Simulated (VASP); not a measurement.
# Zr6TaO16 (a cell with a defect) in VASP: further runs

The runs below take Zr6TaO16 (a cell with a defect) through single point, with PBE.

All numbers are computed with VASP 6.6.1; they aren't measurements. Logs are shortened: lines on timing, memory, paths and dates and some standing lists are left out, and cuts for length are marked.

## 1. The cell of the first run

The cell holds a defect, 23 atoms: a = 7.358 Å, b = 7.358 Å, c = 7.358 Å, α = 121.05°, β = 121.05°, γ = 88.20°.

## 2. Single point, PBE

INCAR

```
SYSTEM = Zr6TaO16
PREC = Accurate ; ENCUT = 520
EDIFF = 1E-6 ; ISMEAR = -1
SIGMA = 0.01 ; LREAL = .False.
LASPH = .True. ; NELM = 120
ALGO = Normal ; ISIF = 2
LWAVE = .False. ; LCHARG = .False.
GGA = PE ; NBANDS = 106
NELECT = 182.0 ; GGA_COMPAT = .False.
```

KPOINTS

```
regular mesh
0
Gamma
  1 1 1
  0 0 0
```

POSCAR

```
Zr6TaO16
1.0
   -3.6208091400      3.6208091400      5.2841687500
    3.6208091400     -3.6208091400      5.2841687500
    3.6208091400      3.6208091400     -5.2841687500
Zr Ta O
6 1 16
Direct
    0.0245928915      0.0065386303      0.0428841950
   -0.0046361045      0.5275745134      0.5072357572
    0.5207181106     -0.0069152779      0.4977135910
    0.4635130040      0.4851769202     -0.0407469882
    0.0004571000      0.0018262413      0.5008940207
    0.5027670990      0.0059206087      0.0021139585
   -0.0072418048      0.4947036382      0.0022064253
    0.3856055745      0.0960026701      0.2146720428
    0.3819906978      0.6748793728      0.7905903350
    0.8812831836      0.1891637329      0.7132488998
    0.9734756257      0.6688765424      0.2893449170
    0.1335104658      0.3506307300      0.6560662252
    0.1914865988      0.9693402604      0.3380863911
    0.6782380515      0.3968623058      0.2376445071
    0.6614397524      0.9406652798      0.7628780671
    0.3297848510      0.1363108893      0.8114205544
    0.3044233509      0.5936893173      0.1849046706
    0.8222628880      0.0135821675      0.1856465688
    0.9132191297      0.6173638372      0.8121830660
    0.0468185942      0.3237789116      0.2028749560
    0.0323718741      0.8588910667      0.7176224930
    0.6216137052      0.3458721937      0.7992445683
    0.6404006503      0.8168024911      0.2872273757
```

Potentials or basis: VASP PAW PBE potentials, release 64 (Zr_sv, Ta_pv, O).

Run with:

```
> cat potpaw_PBE.64/Zr_sv/POTCAR potpaw_PBE.64/Ta_pv/POTCAR potpaw_PBE.64/O/POTCAR > POTCAR
> mpirun -np 1 vasp_gam > vasp.out
```

OUTCAR:

```text
SYSTEM = Zr6TaO16
   PREC = Accurate
   ENCUT = 520
   EDIFF = 1E-6
   ISMEAR = -1
   LREAL = .False.
   LASPH = .True.
   NELM = 120
   ISIF = 2
   GGA = PE
   NELECT = 182.0

 ion  position               nearest neighbor table
   1  0.025  0.007  0.043-  20 1.96  13 2.04  21 2.09  18 2.21   8 2.21  15 2.23  19 2.34   5 3.48
                             3 3.50   2 3.58   7 3.63   6 3.68   2 3.69   6 3.69   7 3.75   3 3.76
   2  0.995  0.528  0.507-  14 1.92  21 2.03  12 2.04  20 2.19  11 2.26   9 2.32  19 2.38   4 3.49
                             5 3.52   1 3.58   7 3.59   6 3.63   1 3.69   6 3.73   4 3.76   5 3.84
   3  0.521  0.993  0.498-  15 1.92  23 2.03  13 2.04  22 2.17  10 2.28   8 2.31  17 2.45   1 3.50
                             5 3.52   7 3.58   4 3.60   6 3.63   4 3.68   6 3.73   1 3.76   5 3.84
   4  0.464  0.485  0.959-  22 1.97  12 2.03  23 2.09   9 2.19  16 2.22  14 2.25  17 2.31   5 3.49
                             2 3.49   3 3.60   7 3.63   3 3.68   6 3.69   6 3.69   7 3.74   2 3.76
   5  0.000  0.002  0.501-  18 2.04  16 2.04  10 2.06  11 2.06  12 2.20  13 2.21  21 2.24  23 2.25
                             1 3.48   4 3.49   2 3.52   3 3.52   7 3.61   6 3.62   6 3.62   7 3.63
   6  0.503  0.006  0.002-   8 1.98   9 1.99  16 1.99  18 2.00  14 2.39  15 2.43  21 2.82  23 2.85
                             5 3.62   5 3.62   2 3.63   3 3.63   1 3.68   4 3.69   4 3.69   1 3.69
   7  0.993  0.495  0.002-  17 1.87  19 1.88  11 1.91  10 1.91  22 2.28  20 2.28   3 3.58   2 3.59
                             5 3.61   1 3.63   5 3.63   4 3.63   4 3.74   1 3.75
   8  0.386  0.096  0.215-   6 1.98   1 2.21   3 2.31
   9  0.382  0.675  0.791-   6 1.99   4 2.19   2 2.32
  10  0.881  0.189  0.713-   7 1.91   5 2.06   3 2.28
  11  0.973  0.669  0.289-   7 1.91   5 2.06   2 2.26
  12  0.134  0.351  0.656-   4 2.03   2 2.04   5 2.20
  13  0.191  0.969  0.338-   1 2.04   3 2.04   5 2.21
  14  0.678  0.397  0.238-   2 1.92   4 2.25   6 2.39
  15  0.661  0.941  0.763-   3 1.92   1 2.23   6 2.43
  16  0.330  0.136  0.811-   6 1.99   5 2.04   4 2.22
  17  0.304  0.594  0.185-   7 1.87   4 2.31   3 2.45
  18  0.822  0.014  0.186-   6 2.00   5 2.04   1 2.21
  19  0.913  0.617  0.812-   7 1.88   1 2.34   2 2.38
  20  0.047  0.324  0.203-   1 1.96   2 2.19   7 2.28
  21  0.032  0.859  0.718-   2 2.03   1 2.09   5 2.24   6 2.82
  22  0.622  0.346  0.799-   4 1.97   3 2.17   7 2.28
  23  0.640  0.817  0.287-   3 2.03   4 2.09   5 2.25   6 2.85

  LATTYP: Found a body centered tetragonal cell.
 ALAT       =     7.2416182800
 C/A-ratio  =     1.4593889227

  Lattice vectors:

 A1 = (  -3.6208091400,   3.6208091400,   5.2841687500)
 A2 = (   3.6208091400,  -3.6208091400,   5.2841687500)
 A3 = (   3.6208091400,   3.6208091400,  -5.2841687500)

Analysis of symmetry for initial positions (statically):
=====================================================================
 Subroutine PRICEL returns:
 Original cell was already a primitive cell.

 Routine SETGRP: Setting up the symmetry group for a
 body centered tetragonal supercell.

 Subroutine GETGRP returns: Found  1 space group operations
 (whereof  1 operations were pure point group operations)
 out of a pool of 16 trial point group operations.

The static configuration has the point symmetry C_1 .

Analysis of symmetry for dynamics (positions and initial velocities):
=====================================================================
 Subroutine PRICEL returns:
 Original cell was already a primitive cell.

 Routine SETGRP: Setting up the symmetry group for a
 body centered tetragonal supercell.

 Subroutine GETGRP returns: Found  1 space group operations
 (whereof  1 operations were pure point group operations)
 out of a pool of 16 trial point group operations.

The dynamic configuration has the point symmetry C_1 .

 Subroutine INISYM returns: Found  1 space group operations
 (whereof  1 operations are pure point group operations),
 and found     1 'primitive' translations

----------------------------------------------------------------------------------------

                                     Primitive cell

  volume of cell :     277.1073

  direct lattice vectors                    reciprocal lattice vectors
    -3.620809140  3.620809140  5.284168750     0.000000000  0.138090681  0.094622262
     3.620809140 -3.620809140  5.284168750     0.138090681  0.000000000  0.094622262
     3.620809140  3.620809140 -5.284168750     0.138090681  0.138090681  0.000000000

  length of vectors
     7.358189793  7.358189793  7.358189793     0.167398951  0.167398951  0.195289714

  position of ions in fractional coordinates (direct lattice)
     0.024592891  0.006538630  0.042884195
     0.995363895  0.527574513  0.507235757
     0.520718111  0.993084722  0.497713591
     0.463513004  0.485176920  0.959253012
     0.000457100  0.001826241  0.500894021
     0.502767099  0.005920609  0.002113958
[... 15 lines left out ...]
     0.621613705  0.345872194  0.799244568
     0.640400650  0.816802491  0.287227376

  ion indices of the primitive-cell ions
   primitive index   ion index
                 1           1
                 2           2
                 3           3
                 4           4
                 5           5
                 6           6
[... 15 lines left out ...]
                22          22
                23          23

----------------------------------------------------------------------------------------

 KPOINTS: regular mesh

Automatic generation of k-mesh.
 Grid dimensions read from file:
 generate k-points for:    1    1    1

 Generating k-lattice:

  Cartesian coordinates                     Fractional coordinates (reciprocal lattice)
     0.000000000  0.138090681  0.094622262     1.000000000  0.000000000  0.000000000
     0.138090681  0.000000000  0.094622262     0.000000000  1.000000000  0.000000000
     0.138090681  0.138090681  0.000000000     0.000000000  0.000000000  1.000000000

  Length of vectors
     0.167398951  0.167398951  0.195289714

  Shift w.r.t. Gamma in fractional coordinates (k-lattice)
     0.000000000  0.000000000  0.000000000

 Subroutine IBZKPT returns following result:
 ===========================================

 Found      1 irreducible k-points:

 Following reciprocal coordinates:
            Coordinates               Weight
  0.000000  0.000000  0.000000      1.000000
   k-points           NKPTS =      1   k-points in BZ     NKDIM =      1   number of bands    NBANDS=    106
   number of dos      NEDOS =    301   number of ions     NIONS =     23
   total plane-waves  NPLWV = 175616
   dimension x,y,z NGX =    56 NGY =   56 NGZ =   56
   dimension x,y,z NGXF=   112 NGYF=  112 NGZF=  112
   ions per type =               6   1  16
   NGX,Y,Z   is equivalent  to a cutoff of  12.65, 12.65, 12.65 a.u.
   NGXF,Y,Z  is equivalent  to a cutoff of  25.30, 25.30, 25.30 a.u.
 SYSTEM =  Zr6TaO16
   PREC   = accura    normal or accurate (medium, high low for compatibility)
   ISTART =      0    job   : 0-new  1-cont  2-samecut
   ICHARG =      2    charge: 1-file 2-atom 10-const
   ISPIN  =      1    spin polarized calculation?
   LNONCOLLINEAR =      F non collinear calculations
   LSORBIT =      F    spin-orbit coupling
   LASPH  =      T    aspherical Exc in radial PAW
   ENCUT  =  520.0 eV  38.22 Ry    6.18 a.u.  13.68 13.68 13.68*2*pi/ulx,y,z
   NELM   =    120;   NELMIN=  2; NELMDL= -5     # of ELM steps
   EDIFF  = 0.1E-05   stopping-criterion for ELM
   LREAL  =      F    real-space projection
   EDIFFG = 0.1E-04   stopping-criterion for IOM
   NSW    =      0    number of steps for IOM
   IBRION =     -1    ionic relax: 0-MD 1-quasi-New 2-CG
   NFREE  =      0    steps in history (QN), initial steepest desc. (CG)
   ISIF   =      2    stress and relaxation
   ISYM   =      2    0-nonsym 1-usesym 2-fastsym
   POTIM  = 0.5000    time-step for ionic-motion
   TEBEG  =    0.0;   TEEND  =   0.0 temperature during run
   PSTRESS=    0.0 pullay stress
   NELECT =     182.0000    total number of electrons
   NUPDOWN=      -1.0000    fix difference up-down
   EMIN   =  10.00;   EMAX   =-10.00  energy-range for DOS
   EFERMI =   0.00;   METHOD = LEGACY
   ISMEAR =    -1;   SIGMA  =   0.01  broadening in eV -4-tet -1-fermi 0-gaus
   EFERMI_NEDOS =   21; number of points for ismear=-14 and -15
   IALGO  =     38    algorithm
   IMIX   =      4    mixing-type and parameters
     AMIX     =   0.40;   BMIX     =  1.00
     AMIX_MAG =   1.60;   BMIX_MAG =  1.00
  volume/ion in A,a.u.               =      12.05        81.30
  Fermi-wavevector in a.u.,A,eV,Ry     =   1.423036  2.689149 27.552238  2.025032
  Thomas-Fermi vector in A             =   2.543677
   LORBIT       =      0    0 simple, 1 ext, 2 COOP (PROOUT), +10 PAW based schemes
   GGA     = PE    functional components
   LHFCALC =     F    Hartree Fock is set to
   AEXX    =    0.0000 exact exchange contribution
   IVDW    =     0    specifies the selected vdW correction
   LEPSILON=     F    determine dielectric tensor
   LRPA    =     F    only Hartree local field effects (RPA)
 non-spin polarized calculation
  energy-cutoff  :      520.00
  volume of cell :      277.11
 maximum number of plane-waves:      3740
 NGX is ok and might be reduce to    54
   NGX = 27   NGY = 27   NGZ = 27

 number of electron     182.0000006 magnetization

 Free energy of the ion-electron system (eV)
  ---------------------------------------------------
  ext. energy  EPLUGINS =         0.00000000
  ---------------------------------------------------
  free energy    TOTEN  =      -194.29001769 eV

  energy without entropy =     -194.29001769  energy(sigma->0) =     -194.29001769

 E-fermi :   4.8200     XC(G=0): -11.0786

 val. band max:        4.5146660156   @ k =   0.0000   0.0000   0.0000
 cond. band min:       8.3701107506   @ k =   0.0000   0.0000   0.0000
 fundamental gap:      3.8554447350
 Fermi energy:         4.8199513380

 k-point     1 :       0.0000    0.0000    0.0000
  band No.  band energies     occupation
      1     -42.8842      2.00000
      2     -42.8604      2.00000
      3     -42.7933      2.00000
      4     -42.7810      2.00000
      5     -42.6500      2.00000
      6     -42.6303      2.00000
[... 95 lines left out ...]
    102      10.0007      0.00000
    103      10.1581      0.00000
 [bands above 103 left out]

------------------------ aborting loop because EDIFF is reached ----------------------------------------

  FORCE on cell =-STRESS in cart. coord.  units (eV):
  Direction    XX          YY          ZZ          XY          YZ          ZX
  --------------------------------------------------------------------------------------
  -------------------------------------------------------------------------------------
  Total       50.3458924     48.8153063     50.1083499      0.2176803     -0.0828327     -0.0090530
  in kB      291.0896004    282.2400665    289.7161786      1.2585825     -0.4789218     -0.0523428
  external PRESSURE =     287.6819485 kB  Pullay stress =       0.0000000 kB

 VOLUME and BASIS-vectors are now :
 -----------------------------------------------------------------------------
  energy-cutoff  :      520.00
  volume of cell :      277.11
      direct lattice vectors                 reciprocal lattice vectors
    -3.620809140  3.620809140  5.284168750     0.000000000  0.138090681  0.094622262
     3.620809140 -3.620809140  5.284168750     0.138090681  0.000000000  0.094622262
     3.620809140  3.620809140 -5.284168750     0.138090681  0.138090681  0.000000000

 POSITION                                       TOTAL-FORCE (eV/Angst)
 -----------------------------------------------------------------------------------
      0.08990      0.22065     -0.06210        -0.021779     -0.003073     -0.013853
      0.14283      3.53038      5.36714        -0.009577      0.050735      0.028087
      3.51248      0.09178      5.36919         0.013032     -0.051384      0.030879
      3.55171      3.39483     -0.05582         0.019995      0.007758     -0.015193
      1.81860      1.80868     -2.63474        -0.000416      0.000864     -0.005175
     -1.79133      1.80664      2.67682        -0.002005      0.003581      0.032778
[... 15 lines left out ...]
      1.89550      3.89232      0.88902        -0.042762      0.007691      0.006062
      1.67871      0.40128      6.18235        -0.011215      0.005618      0.018205
 -----------------------------------------------------------------------------------
    total drift:                               -0.000149     -0.000512      0.000478

  FREE ENERGIE OF THE ION-ELECTRON SYSTEM (eV)
  ---------------------------------------------------
  free  energy   TOTEN  =      -194.2900176879 eV

  energy  without entropy=     -194.2900176879  energy(sigma->0) =     -194.29001769
```

It took 2.1 min on 1 thread of Intel Xeon 8259CL, shared host; peak memory 0.41 GiB.

What came out:

```
Free energy   : -194.2900 eV
Largest force : 0.173 eV/Å
```

Forces in eV/Å, atoms in the order of the input:
```
Zr  -0.022 -0.003 -0.014
Zr  -0.010  0.051  0.028
Zr   0.013 -0.051  0.031
Zr   0.020  0.008 -0.015
Zr   0.000  0.001 -0.005
Zr  -0.002  0.004  0.033
Ta   0.010 -0.009 -0.086
O    0.027 -0.006 -0.022
O   -0.024  0.003 -0.018
O   -0.105 -0.029 -0.058
O    0.106  0.031 -0.060
O   -0.005 -0.005 -0.022
O    0.003  0.004 -0.023
O   -0.015 -0.070 -0.040
O    0.013  0.069 -0.040
O    0.009  0.008  0.020
O   -0.006  0.130  0.113
O   -0.012 -0.012  0.018
O   -0.003 -0.125  0.114
O    0.044 -0.007  0.007
O    0.013 -0.005  0.017
O   -0.043  0.008  0.006
O   -0.011  0.006  0.018
```

Caveat: the k points lie up to 1.05 Å⁻¹ apart; the cell carries a net charge on a neutralising background, which shifts energy and pressure; the cell is charged against a uniform background, so pressure and absolute levels hang on convention; spin-orbit coupling is left out, which moves the levels of the heavy elements.

## 3. Single point, PBE

INCAR

```
ALGO = Normal
EDIFF = 1E-6
ENCUT = 520
GGA = PE
GGA_COMPAT = False
ISIF = 2
ISMEAR = -1
LASPH = True
LCHARG = False
LREAL = False
LWAVE = False
NBANDS = 106
NELECT = 182.0
NELM = 120
PREC = Accurate
SIGMA = 0.01
```

KPOINTS

```
k-points
0
Gamma
  1 1 1
```

POSCAR

```
Zr6TaO16
1.0
   -3.6208091400      3.6208091400      5.2841687500
    3.6208091400     -3.6208091400      5.2841687500
    3.6208091400      3.6208091400     -5.2841687500
Zr Ta O
6 1 16
Direct
    0.0245928301      0.0065385782      0.0428840610
   -0.0046361200      0.5275744786      0.5072357943
    0.5207181246     -0.0069153204      0.4977136133
    0.4635130369      0.4851769792     -0.0407469696
    0.0004570628      0.0018262319      0.5008939797
    0.5027671441      0.0059206022      0.0021140302
   -0.0072419035      0.4947036368      0.0022064129
    0.3856055339      0.0960027243      0.2146720443
    0.3819907311      0.6748794084      0.7905904148
    0.8812832813      0.1891638121      0.7132490005
    0.9734756789      0.6688766356      0.2893449943
    0.1335105158      0.3506307697      0.6560663399
    0.1914866029      0.9693402238      0.3380864477
    0.6782380104      0.3968623674      0.2376445338
    0.6614398256      0.9406652586      0.7628781008
    0.3297847780      0.1363108961      0.8114205655
    0.3044233579      0.5936892262      0.1849046647
    0.8222628864      0.0135821781      0.1856464878
    0.9132190433      0.6173637638      0.8121829642
    0.0468185636      0.3237788951      0.2028749574
    0.0323718564      0.8588909808      0.7176224704
    0.6216136864      0.3458722812      0.7992445578
    0.6404005993      0.8168024684      0.2872273737
```

Potentials or basis: VASP PAW PBE potentials, release 64 (Zr_sv, Ta_pv, O).

Run with:

```
> cat potpaw_PBE.64/Zr_sv/POTCAR potpaw_PBE.64/Ta_pv/POTCAR potpaw_PBE.64/O/POTCAR > POTCAR
> mpirun -np 1 vasp_gam > vasp.out
```

Wall time 2.1 min (1 thread of Intel Xeon 8259CL, shared host); peak memory 0.41 GiB.

The run converged. Its results:

- Free energy: -194.2900 eV
- Largest force: 0.173 eV/Å

Forces on the atoms (eV/Å):
```
Zr  -0.022 -0.003 -0.014
Zr  -0.010  0.051  0.028
Zr   0.013 -0.051  0.031
Zr   0.020  0.008 -0.015
Zr   0.000  0.001 -0.005
Zr  -0.002  0.004  0.033
Ta   0.010 -0.009 -0.086
O    0.027 -0.006 -0.022
O   -0.024  0.003 -0.018
O   -0.105 -0.029 -0.058
O    0.106  0.031 -0.060
O   -0.005 -0.005 -0.022
O    0.003  0.004 -0.023
O   -0.015 -0.070 -0.040
O    0.013  0.069 -0.040
O    0.009  0.008  0.020
O   -0.006  0.130  0.113
O   -0.012 -0.012  0.018
O   -0.003 -0.125  0.114
O    0.044 -0.007  0.007
O    0.013 -0.005  0.017
O   -0.043  0.008  0.006
O   -0.011  0.006  0.018
```

Levels at points of the mesh, in eV from the Fermi level:
```
           k point  band 87  band 88  band 89  band 90  band 91  band 92  band 93  band 94  band 95  band 96
(0.00, 0.00, 0.00)    -0.76    -0.61    -0.47    -0.42    -0.31     3.55     3.71     4.24     4.35     4.47
```

Caveat: the k points lie up to 1.05 Å⁻¹ apart; the cell carries a net charge on a neutralising background, which shifts energy and pressure; the cell is charged against a uniform background, so pressure and absolute levels hang on convention; spin-orbit coupling is left out, which moves the levels of the heavy elements.
